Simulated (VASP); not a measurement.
# BaTe in VASP: one cell, several levels of theory, part 2 of 2

VASP 6.6.1, plane waves, PAW. The steps go on from the part before.

## Step 3: r2SCAN

INCAR

```
ENCUT = 520.000000
SIGMA = 0.010000
EDIFF = 1.00e-07
ALGO = Normal
METAGGA = R2SCAN
PREC = Accurate
IBRION = -1
ISIF = 2
ISMEAR = 0
NBANDS = 15
NELM = 120
NSW = 0
LASPH = .TRUE.
LCHARG = .FALSE.
LWAVE = .FALSE.
LREAL = .FALSE.
```

KPOINTS

```
KPOINTS created by Atomic Simulation Environment
0
Gamma
6 6 6
0 0 0
```

KPOINTS_OPT

```
special points
7
Reciprocal
0.0000000000 0.0000000000 0.0000000000 1
0.5000000000 0.0000000000 0.5000000000 1
0.6250000000 0.2500000000 0.6250000000 1
0.3750000000 0.3750000000 0.7500000000 1
0.5000000000 0.5000000000 0.5000000000 1
0.5000000000 0.2500000000 0.7500000000 1
0.0000000000 0.5000000000 0.5000000000 1
```

POSCAR

```
Ba Te
 1.0000000000000000
     0.0000000000000000    3.5323793129999999    3.5323793129999999
     3.5323793129999999    0.0000000000000000    3.5323793129999999
     3.5323793129999999    3.5323793129999999    0.0000000000000000
 Ba  Te
   1   1
Cartesian
  0.0000000000000000  0.0000000000000000  0.0000000000000000
  3.5323793129999999  3.5323793129999999  3.5323793129999999
```

Run with:

```sh
> mpirun -np 1 vasp_std
```

Printed to the terminal (iteration lines stand in OSZICAR):

```text
POSCAR found type information on POSCAR BaTe
 POSCAR found :  2 types and       2 ions
 -----------------------------------------------------------------------------
|                                                                             |
|                                                                             |
|     You enforced a specific xc type in the INCAR file but a different       |
|     I HOPE YOU KNOW WHAT YOU ARE DOING!                                     |
|                                                                             |
 -----------------------------------------------------------------------------

 LDA part: xc-table for (None), standard interpolation
 POSCAR, INCAR and KPOINTS ok, starting setup
 FFT: planning ... GRIDC
 FFT: planning ... GRID_SOFT
 FFT: planning ... GRID
 WAVECAR not read
 entering main loop
 Start KPOINTS_OPT (optional k-point list driver)
k-point batch [1-7\7]
```

OSZICAR:

```text
N       E                     dE             d eps       ncg     rms          rms(c)
DAV:   1     0.311218760931E+02    0.31122E+02   -0.63910E+03   480   0.916E+02
DAV:   2    -0.543054729160E+02   -0.85427E+02   -0.78553E+02   634   0.162E+02
DAV:   3    -0.592708312440E+02   -0.49654E+01   -0.49221E+01   643   0.413E+01
DAV:   4    -0.594127033711E+02   -0.14187E+00   -0.14184E+00   634   0.673E+00
DAV:   5    -0.594154719669E+02   -0.27686E-02   -0.27684E-02   644   0.833E-01    0.394E+00
DAV:   6    -0.560384214930E+02    0.33771E+01   -0.11298E+00   648   0.619E+00    0.288E+00
DAV:   7    -0.560290747632E+02    0.93467E-02   -0.30350E-01   585   0.321E+00    0.102E+00
DAV:   8    -0.560262467807E+02    0.28280E-02   -0.25075E-02   508   0.103E+00    0.952E-01
DAV:   9    -0.560281413111E+02   -0.18945E-02   -0.47407E-03   571   0.468E-01    0.133E-01
DAV:  10    -0.560283234448E+02   -0.18213E-03   -0.58943E-04   557   0.162E-01    0.434E-02
DAV:  11    -0.560283921998E+02   -0.68755E-04   -0.11201E-04   536   0.842E-02    0.253E-02
DAV:  12    -0.560283931577E+02   -0.95795E-06   -0.22083E-06   682   0.115E-02    0.970E-03
DAV:  13    -0.560283933329E+02   -0.17514E-06   -0.52393E-07   585   0.464E-03    0.378E-03
DAV:  14    -0.560283933437E+02   -0.10815E-07   -0.25246E-08   373   0.117E-03
   1 F= -.56028393E+02 E0= -.56028393E+02  d E =-.112787E-27
       N       E                     dE             ncg
DAV:   1    -0.259300048962E+02   -0.28303E+04      210
DAV:   2    -0.650710057287E+03   -0.62478E+03      280
DAV:   3    -0.685713017724E+03   -0.35003E+02      289
DAV:   4    -0.686728980506E+03   -0.10160E+01      248
DAV:   5    -0.686746611557E+03   -0.17631E-01      289
DAV:   6    -0.686747228797E+03   -0.61724E-03      255
DAV:   7    -0.686747252724E+03   -0.23927E-04      280
DAV:   8    -0.686747253761E+03   -0.10375E-05      170
DAV:   9    -0.686747253807E+03   -0.45552E-07      205
```

Parts of OUTCAR:

```text
k-points           NKPTS =     16   k-points in BZ     NKDIM =     16   number of bands    NBANDS=     15

   NELECT =      16.0000    total number of electrons

   dimension x,y,z NGX =    40 NGY =   40 NGZ =   40
   dimension x,y,z NGXF=    80 NGYF=   80 NGZF=   80

  energy-cutoff  :      520.00
  volume of cell :       88.15
      direct lattice vectors                 reciprocal lattice vectors
     0.000000000  3.532379313  3.532379313    -0.141547653  0.141547653  0.141547653
     3.532379313  0.000000000  3.532379313     0.141547653 -0.141547653  0.141547653
     3.532379313  3.532379313  0.000000000     0.141547653  0.141547653 -0.141547653

 k-points in reciprocal lattice and weights: KPOINTS created by Atomic Simulation Env
   0.00000000  0.00000000  0.00000000       0.005
   0.16666667  0.00000000  0.00000000       0.037
   0.33333333  0.00000000  0.00000000       0.037
   0.50000000  0.00000000  0.00000000       0.019
   0.16666667  0.16666667  0.00000000       0.028
   0.33333333  0.16666667  0.00000000       0.111
   0.50000000  0.16666667  0.00000000       0.111
  -0.33333333  0.16666667  0.00000000       0.111
[... 8 more k-points ...]

 E-fermi :   1.9673

 k-point     1 :       0.0000    0.0000    0.0000
  band No.  band energies     occupation
      1     -25.9912      2.00000
      2     -10.7130      2.00000
      3     -10.7130      2.00000
      4     -10.7130      2.00000
      5      -7.8600      2.00000
      6       1.8932      2.00000
      7       1.8932      2.00000
      8       1.8932      2.00000
      9       5.2509      0.00000
     10       5.2509      0.00000
     11       5.2509      0.00000
     12       5.3618      0.00000
     13       5.9098      0.00000
     14       5.9098      0.00000
     15       9.3838      0.00000

 k-point     2 :       0.1667    0.0000    0.0000
  band No.  band energies     occupation
      1     -25.9882      2.00000
      2     -10.8212      2.00000
      3     -10.7153      2.00000
      4     -10.7153      2.00000
      5      -7.6787      2.00000
      6       1.1531      2.00000
      7       1.5465      2.00000
      8       1.5465      2.00000
      9       5.3081      0.00000
     10       5.5906      0.00000
     11       5.5906      0.00000
     12       6.3737      0.00000
     13       6.6451      0.00000
     14       6.6451      0.00000
     15      10.2055      0.00000

 k-point     3 :       0.3333    0.0000    0.0000
  band No.  band energies     occupation
      1     -25.9822      2.00000
      2     -11.0106      2.00000
      3     -10.7200      2.00000
      4     -10.7200      2.00000
      5      -7.3315      2.00000
      6       0.1504      2.00000
      7       1.0331      2.00000
      8       1.0331      2.00000
      9       5.7282      0.00000
     10       6.4640      0.00000
     11       6.4640      0.00000
     12       7.6838      0.00000
     13       8.2811      0.00000
     14       8.2811      0.00000
     15      10.5131      0.00000

 k-point     4 :       0.5000    0.0000    0.0000
  band No.  band energies     occupation
      1     -25.9792      2.00000
      2     -11.0952      2.00000
      3     -10.7223      2.00000
      4     -10.7223      2.00000
      5      -7.1609      2.00000
      6      -0.2527      2.00000
      7       0.8265      2.00000
      8       0.8265      2.00000
      9       6.4969      0.00000
     10       7.0865      0.00000
     11       7.2403      0.00000
     12       7.2403      0.00000
     13       9.3039      0.00000
     14       9.3039      0.00000
     15       9.8021      0.00000

 k-point     5 :       0.1667    0.1667    0.0000
  band No.  band energies     occupation
      1     -25.9872      2.00000
      2     -10.8112      2.00000
      3     -10.7316      2.00000
      4     -10.7316      2.00000
      5      -7.6622      2.00000
      6       0.8358      2.00000
      7       1.7060      2.00000
      8       1.7060      2.00000
      9       4.7586      0.00000
     10       5.8419      0.00000
     11       6.0831      0.00000
     12       6.0831      0.00000
     13       6.0953      0.00000
     14       7.9222      0.00000
     15      10.4548      0.00000

 k-point     6 :       0.3333    0.1667    0.0000
  band No.  band energies     occupation
      1     -25.9822      2.00000
      2     -10.9350      2.00000
      3     -10.7434      2.00000
      4     -10.7391      2.00000
      5      -7.4617      2.00000
      6       0.3428      2.00000
      7       1.2279      2.00000
      8       1.3660      2.00000
      9       4.8426      0.00000
     10       6.5608      0.00000
     11       6.7055      0.00000
     12       7.0969      0.00000
     13       7.1556      0.00000
     14       9.2035      0.00000
     15      10.5267      0.00000

 k-point     7 :       0.5000    0.1667    0.0000
  band No.  band energies     occupation
      1     -25.9782      2.00000
      2     -11.0338      2.00000
      3     -10.7577      2.00000
      4     -10.7390      2.00000
      5      -7.2810      2.00000
      6       0.0445      2.00000
      7       0.8576      2.00000
      8       0.9782      2.00000
      9       5.6456      0.00000
     10       7.1174      0.00000
     11       7.3983      0.00000
     12       7.6272      0.00000
     13       8.4020      0.00000
     14       9.3193      0.00000
     15       9.6585      0.00000

 k-point     8 :      -0.3333    0.1667    0.0000
  band No.  band energies     occupation
      1     -25.9792      2.00000
      2     -11.0181      2.00000
      3     -10.7714      2.00000
      4     -10.7227      2.00000
      5      -7.2904      2.00000
      6       0.0430      2.00000
      7       0.8749      2.00000
      8       1.0464      2.00000
      9       6.0136      0.00000
     10       6.5733      0.00000
     11       6.9891      0.00000
     12       7.4109      0.00000
     13       8.0361      0.00000
     14       9.7801      0.00000
     15      10.4764      0.00000

 k-point     9 :      -0.1667    0.1667    0.0000
  band No.  band energies     occupation
      1     -25.9842      2.00000
      2     -10.9137      2.00000
      3     -10.7526      2.00000
      4     -10.7109      2.00000
      5      -7.4873      2.00000
      6       0.4990      2.00000
      7       1.1181      2.00000
      8       1.4640      2.00000
      9       5.5326      0.00000
     10       5.7902      0.00000
     11       6.1779      0.00000
     12       6.5826      0.00000
     13       7.8349      0.00000
     14       8.1633      0.00000
     15      10.7359      0.00000

 k-point    10 :       0.3333    0.3333    0.0000
  band No.  band energies     occupation
      1     -25.9792      2.00000
      2     -10.9005      2.00000
      3     -10.7692      2.00000
      4     -10.7692      2.00000
      5      -7.5595      2.00000
      6       0.4231      2.00000
      7       1.5311      2.00000
      8       1.5311      2.00000
      9       4.0848      0.00000
     10       6.5299      0.00000
     11       6.6272      0.00000
     12       7.6269      0.00000
     13       7.6269      0.00000
     14       9.3705      0.00000
     15      10.5510      0.00000

 k-point    11 :       0.5000    0.3333    0.0000
  band No.  band energies     occupation
      1     -25.9762      2.00000
      2     -10.9164      2.00000
      3     -10.8109      2.00000
      4     -10.7719      2.00000
      5      -7.5255      2.00000
      6       0.6087      2.00000
      7       1.1011      2.00000
      8       1.3145      2.00000
      9       4.4061      0.00000
     10       7.2628      0.00000
     11       7.5318      0.00000
     12       7.7293      0.00000
     13       7.8070      0.00000
     14       8.2383      0.00000
     15      10.0636      0.00000

 k-point    12 :      -0.3333    0.3333    0.0000
  band No.  band energies     occupation
      1     -25.9762      2.00000
      2     -10.9442      2.00000
      3     -10.8463      2.00000
      4     -10.7488      2.00000
      5      -7.3871      2.00000
      6       0.3728      2.00000
      7       0.9141      2.00000
      8       0.9994      2.00000
      9       5.5193      0.00000
     10       6.8987      0.00000
     11       7.1600      0.00000
     12       7.3374      0.00000
     13       8.6808      0.00000
     14       8.9932      0.00000
     15      10.3220      0.00000

[... the tables of k-points 13 to 16 left out ...]

  Total        0.1625315      0.1625315      0.1625315     -0.0000000      0.0000000     -0.0000000
  in kB        2.9540382      2.9540382      2.9540382     -0.0000000      0.0000000     -0.0000000
  external PRESSURE =       2.9540382 kB  Pullay stress =       0.0000000 kB

 POSITION                                       TOTAL-FORCE (eV/Angst)
 -----------------------------------------------------------------------------------
      0.00000      0.00000      0.00000         0.000000      0.000000      0.000000
      3.53238      3.53238      3.53238         0.000000     -0.000000      0.000000
 -----------------------------------------------------------------------------------
    total drift:                                0.000000     -0.000000     -0.000000

  FREE ENERGIE OF THE ION-ELECTRON SYSTEM (eV)
  ---------------------------------------------------
  free  energy   TOTEN  =       -56.0283933437 eV

  energy  without entropy=      -56.0283933437  energy(sigma->0) =      -56.02839334
```

Run time: 82 s. Hardware: 1 MPI rank of Intel Xeon Platinum 8488C, shared host; peak memory 0.27 GiB.

The levels at the points of KPOINTS_OPT are read from vasprun.xml.

Levels at the named points, in eV from the top of band v (v: the last filled band by count, c: the next):

```tsv
point	v−1	v	c	c+1
Γ	0.00	0.00	3.36	3.36
X	-0.39	-0.39	1.93	4.90
U	-1.05	-0.75	2.98	5.43
K	-1.05	-0.75	2.98	5.43
L	-1.07	-1.07	4.60	5.19
W	-0.93	-0.93	3.92	3.92
```

The r2SCAN gap is 1.93 eV and indirect (Γ to X), with 2.32 eV as the least direct one. The pressure is 0.30 GPa; the forces vanish within 0.01 eV/Å.

## Step 4: What came out

The summary covers parts 1 to 2.

| level | gap (eV) | pressure (GPa) |
| --- | --- | --- |
| PBE | 1.58 | 0.30 |
| r2SCAN | 1.93 | 0.30 |

In words: The gap spans 1.58 eV (PBE) to 1.93 eV (r2SCAN). Spin-orbit coupling is left out, though the cell holds Ba (Z = 56).
